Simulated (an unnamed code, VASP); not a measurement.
## K (Potassium) in two plane-wave programs

Aim: how closely do two programs agree when they are given the same cell, functional and k mesh? The cell is taken from a series of runs on this material, whose earlier steps may have relaxed, scaled, displaced or heated it; both programs get it as it stands.

Main program and level: unnamed code; plane waves, with VASP 6.6.1 beside it; BLYP.

## 1. Set-up

The structure is cubic, space group Im-3m (No. 229). The conventional cell has a = 5.321 Å, b = 5.321 Å, c = 5.321 Å, α = 90.00°, β = 90.00°, γ = 90.00°. Nearest to K lie 8 K at 4.61 Å.

## 2. VASP: elastic constants, BLYP

Elastic constants are differences of stresses under small strains, so they test the stress and the mesh.

Lines of VASP's logs that name or quote its potential files are left out.

Input file INCAR:

```
SYSTEM = K
PREC = Accurate
ENCUT = 500
EDIFF = 1E-08
NELM = 120
ISMEAR = 1
SIGMA = 0.25
LREAL = .FALSE.
ALGO = Normal
GGA = B5
ALDAX = 1
AGGAX = 1
AGGAC = 1
ALDAC = 0
NBANDS = 10
LORBIT = 11
LWAVE = .FALSE.
LCHARG = .FALSE.
ISIF = 3
IBRION = 6
NFREE = 2
POTIM = 0.015
NSW = 1
LASPH = .TRUE.
GGA_COMPAT = .FALSE.
KPAR = 2
```

Input file POSCAR:

```
K
1.0
   -2.6605546781      2.6605546781      2.6605546781
    2.6605546781     -2.6605546781      2.6605546781
    2.6605546781      2.6605546781     -2.6605546781
K
1
Direct
    0.0000000000      0.0000000000      0.0000000000
```

Input file KPOINTS:

```
Automatic mesh
0
Gamma
22 22 22
0 0 0
```

PAW data sets: K_sv (PBE family, release 64).

The run is started by

```bash
$ mpirun -np 2 vasp_std
```

Numbers of over 12 decimals in the logs are rounded to 6 here.

What it wrote:

```text
[banner, memory and clock lines left out]
running    2 mpi-ranks, on    1 nodes
 distrk:  each k-point on    1 cores,    2 groups
 distr:  one band on    1 cores,    1 groups

 POSCAR found type information on POSCAR K
 POSCAR found :  1 types and       1 ions
|                                                                             |
|               ----> ADVICE to this user running VASP <----                  |
|                                                                             |
|     You enforced a specific xc type in the INCAR file but a different       |
|     [... a line on the potential file left out ...]
|     I HOPE YOU KNOW WHAT YOU ARE DOING!                                     |
|                                                                             |

 LDA part: xc-table for (Slater(with rela. corr.)+VWN5), standard interpolation
 POSCAR, INCAR and KPOINTS ok, starting setup
 FFT: planning ... GRIDC
 FFT: planning ... GRID_SOFT
 FFT: planning ... GRID
 WAVECAR not read
 entering main loop
       N       E                     dE             d eps       ncg     rms          rms(c)
DAV:   1     0.447529458571E+02    0.44753E+02   -0.35183E+03  6560   0.665E+02
DAV:   2     0.896869050849E+00   -0.43856E+02   -0.43220E+02  7122   0.187E+02
DAV:   3    -0.652581129768E+00   -0.15495E+01   -0.15419E+01 10452   0.279E+01
DAV:   4    -0.703312828653E+00   -0.50732E-01   -0.50345E-01  9080   0.422E+00
DAV:   5    -0.704535355748E+00   -0.12225E-02   -0.12221E-02 10258   0.465E-01    0.244E+00
DAV:   6    -0.703138205085E+00    0.13972E-02   -0.22427E-03 10062   0.314E-01    0.156E+00
DAV:   7    -0.703048954040E+00    0.89251E-04   -0.43611E-03  9844   0.377E-01    0.706E-02
DAV:   8    -0.703137286729E+00   -0.88333E-04   -0.39068E-04  8934   0.185E-01    0.198E-02
DAV:   9    -0.703214909632E+00   -0.77623E-04   -0.15400E-04  7414   0.454E-02    0.162E-02
DAV:  10    -0.703228737316E+00   -0.13828E-04   -0.32940E-05  8324   0.259E-02    0.493E-03
DAV:  11    -0.703232453176E+00   -0.37159E-05   -0.13814E-05  7442   0.126E-02    0.725E-04
DAV:  12    -0.703232528650E+00   -0.75474E-07   -0.39799E-07 10882   0.240E-03    0.212E-04
DAV:  13    -0.703232584691E+00   -0.56041E-07   -0.14828E-07  7604   0.119E-03    0.264E-04
DAV:  14    -0.703232588117E+00   -0.34262E-08   -0.66730E-09  8542   0.404E-04
   1 F= -.70323259E+00 E0= -.70329787E+00  d E =0.195851E-03
[... from here on, the cycles between the ionic steps are left out ...]
   2 F= -.70309084E+00 E0= -.70315294E+00  d E =0.186288E-03
   8 F= -.70311369E+00 E0= -.70317707E+00  d E =0.190130E-03
   9 F= -.70311369E+00 E0= -.70317707E+00  d E =0.190131E-03
  10 F= -.70311369E+00 E0= -.70317707E+00  d E =0.190131E-03
  11 F= -.70311369E+00 E0= -.70317707E+00  d E =0.190131E-03
  12 F= -.70311369E+00 E0= -.70317707E+00  d E =0.190132E-03
  13 F= -.70311369E+00 E0= -.70317707E+00  d E =0.190131E-03
  14 F= -.70323196E+00 E0= -.70329725E+00  d E =0.195852E-03
 Finite differences progress:
  Degree of freedom:   7/  7
  Displacement:        1/  2
  Total:              13/ 14
 bond charge predicted
       N       E                     dE             d eps       ncg     rms          rms(c)
DAV:   1    -0.698719620408E+00    0.45124E-02   -0.19531E+00  6560   0.108E+01    0.220E-02
DAV:   2    -0.703156955161E+00   -0.44373E-02   -0.44503E-02  6744   0.170E+00    0.166E-02
DAV:   3    -0.703230081875E+00   -0.73127E-04   -0.73217E-04 10340   0.148E-01    0.112E-02
DAV:   4    -0.703231167234E+00   -0.10854E-05   -0.95457E-06  8102   0.194E-02    0.489E-03
DAV:   5    -0.703232082966E+00   -0.91573E-06   -0.37593E-06  9050   0.158E-02    0.408E-03
DAV:   6    -0.703232015574E+00    0.67391E-07   -0.37587E-07  7936   0.539E-03    0.986E-04
DAV:   7    -0.703231951480E+00    0.64095E-07   -0.47674E-08  9512   0.198E-03    0.404E-04
DAV:   8    -0.703231961945E+00   -0.10465E-07   -0.23705E-09  4572   0.523E-04    0.247E-05
DAV:   9    -0.703231962990E+00   -0.10454E-08   -0.34682E-10  4116   0.177E-04
  15 F= -.70323196E+00 E0= -.70329725E+00  d E =0.195853E-03
 Finite differences progress:
  Degree of freedom:   7/  7
  Displacement:        2/  2
  Total:              14/ 14
```

Hardware: 2 MPI ranks of Intel Xeon Platinum 8375C at 2.90GHz (Ice Lake), shared host.

From OUTCAR (step 2):

```text
ion  position               nearest neighbor table
   1  0.000  0.000  0.000-

  LATTYP: Found a body centered cubic cell.
 ALAT       =     5.3211093562

 Subroutine GETGRP returns: Found 48 space group operations
 (whereof 48 operations were pure point group operations)

The static configuration has the point symmetry O_h .

 Found    328 irreducible k-points:

   k-points           NKPTS =    328   k-points in BZ     NKDIM =    328   number of bands    NBANDS=     10

   dimension x,y,z NGX =    36 NGY =   36 NGZ =   36
   dimension x,y,z NGXF=    72 NGYF=   72 NGZF=   72

   ENCUT  =  500.0 eV  36.75 Ry    6.06 a.u.   8.40  8.40  8.40*2*pi/ulx,y,z

   NELECT =       9.0000    total number of electrons

 k-points in reciprocal lattice and weights: Automatic mesh
   0.00000000  0.00000000  0.00000000       0.000
   0.04545455  0.00000000  0.00000000       0.001
   0.09090909  0.00000000  0.00000000       0.001
   0.13636364  0.00000000  0.00000000       0.001
   0.18181818  0.00000000  0.00000000       0.001
   0.22727273  0.00000000  0.00000000       0.001
   0.27272727  0.00000000  0.00000000       0.001
   0.31818182  0.00000000  0.00000000       0.001
   0.36363636  0.00000000  0.00000000       0.001
[...]
0.50000000  0.50000000  0.45454545       0.001
   0.50000000  0.50000000  0.50000000       0.000

 average (electrostatic) potential at core
       1 -39.5091

 E-fermi :   0.2622

 k-point     1 :       0.0000    0.0000    0.0000
  band No.  band energies     occupation
      1     -32.0285      2.00000
      2     -15.5642      2.00000
      3     -15.5642      2.00000
      4     -15.5642      2.00000
      5      -1.8829      2.00000
      6       4.2677     -0.00000
      7       4.2677     -0.00000
      8       4.2677     -0.00000
      9       5.1631     -0.00000
     10       5.1631     -0.00000

 k-point     2 :       0.0455    0.0000    0.0000
  band No.  band energies     occupation
      1     -32.0284      2.00000
      2     -15.5655      2.00000
      3     -15.5646      2.00000
      4     -15.5642      2.00000
      5      -1.8574      2.00000
      6       4.2377     -0.00000
      7       4.2407     -0.00000
      8       4.2877     -0.00000
      9       5.1144     -0.00000
     10       5.1587     -0.00000

 k-point     3 :       0.0909    0.0000    0.0000
  band No.  band energies     occupation
      1     -32.0282      2.00000
      2     -15.5692      2.00000
      3     -15.5659      2.00000
      4     -15.5642      2.00000
      5      -1.7814      2.00000
      6       4.1406     -0.00000
      7       4.1542     -0.00000
      8       4.3475     -0.00000
      9       5.0143     -0.00000
     10       5.1479     -0.00000

  Total        0.0002811      0.0002811      0.0002811      0.0000000      0.0000000      0.0000000
  in kB        0.0059792      0.0059792      0.0059792      0.0000000      0.0000000      0.0000000
  external PRESSURE =       0.0059792 kB  Pullay stress =       0.0000000 kB

  energy-cutoff  :      500.00
  volume of cell :       75.33
      direct lattice vectors                 reciprocal lattice vectors
    -2.660554678  2.660554678  2.660554678     0.000000000  0.187930736  0.187930736
     2.660554678 -2.660554678  2.660554678     0.187930736  0.000000000  0.187930736
     2.660554678  2.660554678 -2.660554678     0.187930736  0.187930736  0.000000000

 POSITION                                       TOTAL-FORCE (eV/Angst)
 -----------------------------------------------------------------------------------
     -0.01500      0.00000      0.00000         0.000000     -0.000000      0.000000
 -----------------------------------------------------------------------------------
    total drift:                               -0.000004     -0.000000     -0.000000

  FREE ENERGIE OF THE ION-ELECTRON SYSTEM (eV)
  ---------------------------------------------------
  free  energy   TOTEN  =        -0.7032319630 eV

  energy  without entropy=       -0.7034278156  energy(sigma->0) =       -0.70329725

  SYMMETRIZED ELASTIC MODULI (kBar)
 Direction    XX          YY          ZZ          XY          YZ          ZX
 --------------------------------------------------------------------------------
 XX          34.4744     30.9609     30.9609      0.0000      0.0000     -0.0000
 YY          30.9609     34.4744     30.9609      0.0000      0.0000      0.0000
 ZZ          30.9609     30.9609     34.4744      0.0000      0.0000     -0.0000
 XY           0.0000      0.0000      0.0000     22.8157     -0.0000     -0.0000
 YZ           0.0000      0.0000      0.0000     -0.0000     22.8157     -0.0000
 ZX          -0.0000      0.0000     -0.0000     -0.0000     -0.0000     22.8157
 --------------------------------------------------------------------------------

 Eigenvectors and eigenvalues of the dynamical matrix
 ----------------------------------------------------

   1 f  =    0.000000 THz     0.000000 2PiTHz    0.000000 cm-1     0.000000 meV
             X         Y         Z           dx          dy          dz
      0.000000  0.000000  0.000000     1.000000    0.000000    0.000000

   2 f  =    0.000000 THz     0.000000 2PiTHz    0.000000 cm-1     0.000000 meV
             X         Y         Z           dx          dy          dz
      0.000000  0.000000  0.000000     0.000000    1.000000    0.000000

   3 f  =    0.000000 THz     0.000000 2PiTHz    0.000000 cm-1     0.000000 meV
             X         Y         Z           dx          dy          dz
      0.000000  0.000000  0.000000     0.000000    0.000000    1.000000

 ELASTIC MODULI CONTR FROM IONIC RELAXATION (kBar)
 Direction    XX          YY          ZZ          XY          YZ          ZX
 --------------------------------------------------------------------------------
 XX           0.0000      0.0000      0.0000      0.0000      0.0000      0.0000
 YY           0.0000      0.0000      0.0000      0.0000      0.0000      0.0000
 ZZ           0.0000      0.0000      0.0000      0.0000      0.0000      0.0000
 XY           0.0000      0.0000      0.0000      0.0000      0.0000      0.0000
 YZ           0.0000      0.0000      0.0000      0.0000      0.0000      0.0000
 ZX           0.0000      0.0000      0.0000      0.0000      0.0000      0.0000
 --------------------------------------------------------------------------------

 TOTAL ELASTIC MODULI (kBar)
 Direction    XX          YY          ZZ          XY          YZ          ZX
 --------------------------------------------------------------------------------
 XX          34.4744     30.9609     30.9609      0.0000      0.0000     -0.0000
 YY          30.9609     34.4744     30.9609      0.0000      0.0000      0.0000
 ZZ          30.9609     30.9609     34.4744      0.0000      0.0000     -0.0000
 XY           0.0000      0.0000      0.0000     22.8157     -0.0000     -0.0000
 YZ           0.0000      0.0000      0.0000     -0.0000     22.8157     -0.0000
 ZX          -0.0000      0.0000     -0.0000     -0.0000     -0.0000     22.8157
 --------------------------------------------------------------------------------

 total charge
# of ion       s       p       d       tot
------------------------------------------
    1        1.981   5.509   0.005   7.495

[... 3 further parts left out ...]
```

The last energy, forces, stress and levels in OUTCAR belong to the last displaced cell, not to the cell of POSCAR.

Levels, forces or a CONTCAR printed for this step are those of its last displaced cell, not of the structure at rest.

(Part 1 of 2 ends here.)

[Lines on the potential files, build, host, timing and source positions are cut from VASP's logs without a mark.]

[Logs are printed without paths, hosts, clocks, repeated set-up lines and the standing remarks that a program may print on its own settings, such as how far it seeks lower states.]

[Hosts, paths, dates, database ids (printed as entryN), source tags and the programs' standing remarks are cut or masked in the printed files.]

[VASP runs that did not converge can be left out without a line of their own.]
